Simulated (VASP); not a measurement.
# Li3SbS3 (Li3SbS3 (R3m)) (R3m) in VASP: single point with PBEsol

Aim: the single point of Li3SbS3 (Li3SbS3 (R3m)) with PBEsol.

Everything below comes from runs of VASP 6.6.1. Logs are shortened: lines on timing, memory, paths and dates and some standing lists are left out, and cuts for length are marked.

### Step 1. The cell of the first run

Symmetry: R3m, No. 160, trigonal system. Conventional cell: a = 10.522 Å, b = 10.522 Å, c = 4.197 Å, α = 90.00°, β = 90.00°, γ = 120.00°. Within 3.3 Å of Li (site symmetry m) lie 4 S at 2.46 to 2.53 Å and 1 Sb at 3.23 Å. Within 3.2 Å of Sb (site symmetry 3m) lie 3 S at 2.45 Å. Within 3.2 Å of S (site symmetry m) lie 1 Sb at 2.45 Å and 4 Li at 2.46 to 2.53 Å.

### Step 2. Single point, PBEsol

Input file INCAR:

```
ALGO     = Normal         # electronic algorithm
EDIFF    = 1E-6           # SCF threshold, eV
ENCUT    = 520            # plane-wave cutoff, eV
GGA      = PS             # functional
ISIF     = 2              # what is computed and relaxed
ISMEAR   = 0              # smearing method
LASPH    = T              # aspherical terms in the spheres
LCHARG   = F              # write CHGCAR
LREAL    = F              # projectors in reciprocal space
LWAVE    = F              # write WAVECAR
NBANDS   = 25             # bands
NELM     = 80             # most SCF steps
PREC     = Accurate       # precision mode
SIGMA    = 0.01           # smearing width, eV
```

Input file KPOINTS:

```
k-points
0
Gamma
  7 7 7
```

Input file POSCAR:

```
Li3SbS3
1.0
    5.2608543116      3.0373556530      1.3988876083
   -5.2608543116      3.0373556530      1.3988876083
    0.0000000000     -6.0747113059      1.3988876084
Li Sb S
3 1 3
Direct
    0.9817392484      0.5487762728      0.5487762728
    0.5487762728      0.9817392484      0.5487762728
    0.5487762728      0.5487762728      0.9817392484
    0.1394898640      0.1394898640      0.1394898640
    0.6243962059      0.9783710680      0.9783710680
    0.9783710680      0.6243962059      0.9783710680
    0.9783710680      0.9783710680      0.6243962059
```

Potentials or basis: VASP PAW PBE potentials, release 64 (Li_sv, Sb, S).

Command:

```sh
> cat potpaw_PBE.64/Li_sv/POTCAR potpaw_PBE.64/Sb/POTCAR potpaw_PBE.64/S/POTCAR > POTCAR
> mpirun -np 1 vasp_std > vasp.out
```

OUTCAR:

```text
EDIFF = 1E-6
   ENCUT = 520
   GGA = PS
   ISIF = 2
   ISMEAR = 0
   LASPH = T
   LREAL = F
   NELM = 80
   PREC = Accurate

 ion  position               nearest neighbor table
   1  0.982  0.549  0.549-   5 2.46   5 2.47   6 2.53   7 2.53
   2  0.549  0.982  0.549-   6 2.46   6 2.47   5 2.53   7 2.53
   3  0.549  0.549  0.982-   7 2.46   7 2.47   6 2.53   5 2.53
   4  0.139  0.139  0.139-   7 2.45   6 2.45   5 2.45
   5  0.624  0.978  0.978-   4 2.45   1 2.46   1 2.47   2 2.53   3 2.53
   6  0.978  0.624  0.978-   4 2.45   2 2.46   2 2.47   1 2.53   3 2.53
   7  0.978  0.978  0.624-   4 2.45   3 2.46   3 2.47   2 2.53   1 2.53

  LATTYP: Found a trigonal (rhomboedric) cell.
 ALAT       =     6.2336990617
 COS(alpha) =    -0.4244620420

  Lattice vectors:

 A1 = (   5.2608543116,   3.0373556530,   1.3988876083)
 A2 = (  -5.2608543116,   3.0373556530,   1.3988876083)
 A3 = (   0.0000000000,  -6.0747113059,   1.3988876084)

Analysis of symmetry for initial positions (statically):
=====================================================================
 Subroutine PRICEL returns:
 Original cell was already a primitive cell.

 Routine SETGRP: Setting up the symmetry group for a
 trigonal (rhombohedral) supercell.

 Subroutine GETGRP returns: Found  6 space group operations
 (whereof  6 operations were pure point group operations)
 out of a pool of 12 trial point group operations.

The static configuration has the point symmetry C_3v.

Analysis of symmetry for dynamics (positions and initial velocities):
=====================================================================
 Subroutine PRICEL returns:
 Original cell was already a primitive cell.

 Routine SETGRP: Setting up the symmetry group for a
 trigonal (rhombohedral) supercell.

 Subroutine GETGRP returns: Found  6 space group operations
 (whereof  6 operations were pure point group operations)
 out of a pool of 12 trial point group operations.

The dynamic configuration has the point symmetry C_3v.

 Subroutine INISYM returns: Found  6 space group operations
 (whereof  6 operations are pure point group operations),
 and found     1 'primitive' translations

----------------------------------------------------------------------------------------

                                     Primitive cell

  volume of cell :     134.1177

  direct lattice vectors                    reciprocal lattice vectors
     5.260854312  3.037355653  1.398887608     0.095041598  0.054872292  0.238284571
    -5.260854312  3.037355653  1.398887608    -0.095041598  0.054872292  0.238284571
     0.000000000 -6.074711306  1.398887608     0.000000000 -0.109744584  0.238284571

  length of vectors
     6.233699062  6.233699062  6.233699062     0.262342163  0.262342163  0.262342163

  position of ions in fractional coordinates (direct lattice)
     0.981739248  0.548776273  0.548776273
     0.548776273  0.981739248  0.548776273
     0.548776273  0.548776273  0.981739248
     0.139489864  0.139489864  0.139489864
     0.624396206  0.978371068  0.978371068
     0.978371068  0.624396206  0.978371068
     0.978371068  0.978371068  0.624396206

  ion indices of the primitive-cell ions
   primitive index   ion index
                 1           1
                 2           2
                 3           3
                 4           4
                 5           5
                 6           6
                 7           7

----------------------------------------------------------------------------------------

 KPOINTS: k-points

Automatic generation of k-mesh.
 Grid dimensions read from file:
 generate k-points for:    7    7    7

 Generating k-lattice:

  Cartesian coordinates                     Fractional coordinates (reciprocal lattice)
     0.013577371  0.007838899  0.034040653     0.142857143 -0.000000000  0.000000000
    -0.013577371  0.007838899  0.034040653    -0.000000000  0.142857143  0.000000000
     0.000000000 -0.015677798  0.034040653     0.000000000  0.000000000  0.142857143

  Length of vectors
     0.037477452  0.037477452  0.037477452

  Shift w.r.t. Gamma in fractional coordinates (k-lattice)
     0.000000000  0.000000000  0.000000000

 Subroutine IBZKPT returns following result:
 ===========================================

 Found     44 irreducible k-points:

 Following reciprocal coordinates:
            Coordinates               Weight
  0.000000  0.000000  0.000000      1.000000
  0.142857  0.000000  0.000000      6.000000
  0.285714  0.000000  0.000000      6.000000
  0.428571  0.000000 -0.000000      6.000000
  0.142857  0.142857  0.000000      6.000000
  0.285714  0.142857  0.000000     12.000000
[... 16 lines left out ...]
  0.285714  0.285714  0.142857      6.000000
  0.428571  0.285714  0.142857     12.000000
 [... further k-points ...]
   k-points           NKPTS =     44   k-points in BZ     NKDIM =     44   number of bands    NBANDS=     25
   number of dos      NEDOS =    301   number of ions     NIONS =      7
   total plane-waves  NPLWV = 110592
   dimension x,y,z NGX =    48 NGY =   48 NGZ =   48
   dimension x,y,z NGXF=    96 NGYF=   96 NGZF=   96
   ions per type =               3   1   3
   NGX,Y,Z   is equivalent  to a cutoff of  12.80, 12.80, 12.80 a.u.
   NGXF,Y,Z  is equivalent  to a cutoff of  25.60, 25.60, 25.60 a.u.
 SYSTEM =  unknown system
   PREC   = accura    normal or accurate (medium, high low for compatibility)
   ISTART =      0    job   : 0-new  1-cont  2-samecut
   ICHARG =      2    charge: 1-file 2-atom 10-const
   ISPIN  =      1    spin polarized calculation?
   LNONCOLLINEAR =      F non collinear calculations
   LSORBIT =      F    spin-orbit coupling
   LASPH  =      T    aspherical Exc in radial PAW
   ENCUT  =  520.0 eV  38.22 Ry    6.18 a.u.  11.59 11.59 11.59*2*pi/ulx,y,z
   NELM   =     80;   NELMIN=  2; NELMDL= -5     # of ELM steps
   EDIFF  = 0.1E-05   stopping-criterion for ELM
   LREAL  =      F    real-space projection
   EDIFFG = 0.1E-04   stopping-criterion for IOM
   NSW    =      0    number of steps for IOM
   IBRION =     -1    ionic relax: 0-MD 1-quasi-New 2-CG
   NFREE  =      0    steps in history (QN), initial steepest desc. (CG)
   ISIF   =      2    stress and relaxation
   ISYM   =      2    0-nonsym 1-usesym 2-fastsym
   POTIM  = 0.5000    time-step for ionic-motion
   TEBEG  =    0.0;   TEEND  =   0.0 temperature during run
   PSTRESS=    0.0 pullay stress
   NELECT =      32.0000    total number of electrons
   NUPDOWN=      -1.0000    fix difference up-down
   EMIN   =  10.00;   EMAX   =-10.00  energy-range for DOS
   EFERMI =   0.00;   METHOD = LEGACY
   ISMEAR =     0;   SIGMA  =   0.01  broadening in eV -4-tet -1-fermi 0-gaus
   EFERMI_NEDOS =   21; number of points for ismear=-14 and -15
   IALGO  =     38    algorithm
   IMIX   =      4    mixing-type and parameters
     AMIX     =   0.40;   BMIX     =  1.00
     AMIX_MAG =   1.60;   BMIX_MAG =  1.00
  volume/ion in A,a.u.               =      19.16       129.30
  Fermi-wavevector in a.u.,A,eV,Ry     =   1.015382  1.918794 14.027617  1.031001
  Thomas-Fermi vector in A             =   2.148665
   LORBIT       =      0    0 simple, 1 ext, 2 COOP (PROOUT), +10 PAW based schemes
   GGA     = PS    functional components
   LHFCALC =     F    Hartree Fock is set to
   AEXX    =    0.0000 exact exchange contribution
   IVDW    =     0    specifies the selected vdW correction
   LEPSILON=     F    determine dielectric tensor
   LRPA    =     F    only Hartree local field effects (RPA)
 non-spin polarized calculation
 Gauss-broadening in eV      SIGMA  =   0.01
  energy-cutoff  :      520.00
  volume of cell :      134.12
 maximum number of plane-waves:      3653
   NGX = 23   NGY = 23   NGZ = 23

 number of electron      32.0000005 magnetization

 Free energy of the ion-electron system (eV)
  ---------------------------------------------------
  ext. energy  EPLUGINS =         0.00000000
  ---------------------------------------------------
  free energy    TOTEN  =       -30.15668914 eV

  energy without entropy =      -30.15668914  energy(sigma->0) =      -30.15668914

 E-fermi :   3.0155     XC(G=0):  -8.9839

 val. band max:        2.9250240756   @ k =   0.2857   0.0000   0.0000
 cond. band min:       5.4784712378   @ k =   0.4286   0.4286   0.1429
 fundamental gap:      2.5534471623
 Fermi energy:         3.0155047899

 k-point     1 :       0.0000    0.0000    0.0000
  band No.  band energies     occupation
      1     -41.0704      2.00000
      2     -41.0672      2.00000
      3     -41.0672      2.00000
      4      -9.9349      2.00000
      5      -8.1848      2.00000
      6      -8.1848      2.00000
[... 17 lines left out ...]
     24      10.9136      0.00000
     25      10.9166      0.00000

 k-point     2 :       0.1429    0.0000    0.0000
  band No.  band energies     occupation
      1     -41.0702      2.00000
      2     -41.0672      2.00000
      3     -41.0672      2.00000
      4      -9.8630      2.00000
      5      -8.2017      2.00000
      6      -8.1669      2.00000
[... 17 lines left out ...]
     24      10.2729      0.00000
     25      10.5693      0.00000

 k-point     3 :       0.2857    0.0000    0.0000
  band No.  band energies     occupation
      1     -41.0697      2.00000
      2     -41.0675      2.00000
      3     -41.0671      2.00000
      4      -9.6841      2.00000
      5      -8.2471      2.00000
      6      -8.1260      2.00000
[... 552 lines left out ...]
 k-point    23 :       0.2857    0.2857    0.1429
  band No.  band energies     occupation
      1     -41.0684      2.00000
      2     -41.0682      2.00000
      3     -41.0677      2.00000
      4      -9.5217      2.00000
      5      -8.3841      2.00000
      6      -8.2754      2.00000
[... 17 lines left out ...]
     24      10.7097      0.00000
     25      10.9708      0.00000

 k-point    24 :       0.4286    0.2857    0.1429
  band No.  band energies     occupation
      1     -41.0690      2.00000
      2     -41.0681      2.00000
      3     -41.0675      2.00000
      4      -9.6075      2.00000
      5      -8.5036      2.00000
      6      -8.3345      2.00000
[... 17 lines left out ...]
     24      10.3420      0.00000
     25      10.7286      0.00000

 [... further k-points ...]
[... 5 lines left out ...]
  --------------------------------------------------------------------------------------
  -------------------------------------------------------------------------------------
  Total        0.0534418      0.0534418      0.0901046      0.0000000      0.0000000     -0.0000000
  in kB        0.6384186      0.6384186      1.0763948      0.0000000      0.0000000     -0.0000000
  external PRESSURE =       0.7844107 kB  Pullay stress =       0.0000000 kB

 VOLUME and BASIS-vectors are now :
 -----------------------------------------------------------------------------
  energy-cutoff  :      520.00
  volume of cell :      134.12
      direct lattice vectors                 reciprocal lattice vectors
     5.260854312  3.037355653  1.398887608     0.095041598  0.054872292  0.238284571
    -5.260854312  3.037355653  1.398887608    -0.095041598  0.054872292  0.238284571
     0.000000000 -6.074711306  1.398887608     0.000000000 -0.109744584  0.238284571

 POSITION                                       TOTAL-FORCE (eV/Angst)
 -----------------------------------------------------------------------------------
      2.27776      1.31506      2.90870        -0.000386     -0.000223     -0.000894
     -2.27776      1.31506      2.90870         0.000386     -0.000223     -0.000894
      0.00000     -2.63013      2.90870         0.000000      0.000446     -0.000894
      0.00000      0.00000      0.58539         0.000000      0.000000      0.065765
     -1.86221     -1.07515      3.61072        -0.021840     -0.012609     -0.021028
      1.86221     -1.07515      3.61072         0.021840     -0.012609     -0.021028
      0.00000      2.15030      3.61072         0.000000      0.025219     -0.021028
 -----------------------------------------------------------------------------------
    total drift:                                0.000000     -0.000001      0.000021

  FREE ENERGIE OF THE ION-ELECTRON SYSTEM (eV)
  ---------------------------------------------------
  free  energy   TOTEN  =       -30.1566891432 eV

  energy  without entropy=      -30.1566891432  energy(sigma->0) =      -30.15668914
```

Run time: 1.7 min. Hardware: 1 thread of AMD EPYC 9R45 (Zen 5), shared host; peak memory 0.34 GiB.

Results:

| Item | Value |
| --- | --- |
| Free energy | -30.1567 eV |
| Largest force | 0.066 eV/Å |
| Band gap on the k mesh | 2.55 eV, indirect (least direct gap 2.74 eV) |

Forces in eV/Å, atoms in the order of the input:
```
Li   0.000  0.000 -0.001
Li   0.000  0.000 -0.001
Li   0.000  0.000 -0.001
Sb   0.000  0.000  0.066
S   -0.022 -0.013 -0.021
S    0.022 -0.013 -0.021
S    0.000  0.025 -0.021
```

Caveat: the cutoff is under 1.25 times the usual one of these potentials, so pressure, stress and relaxed cells hold a basis-set (Pulay) error; the PAW data sets were made with another functional, which shifts forces and pressure a little; spin-orbit coupling is left out, which moves the levels of the heavy elements. A k mesh can miss the band edges.
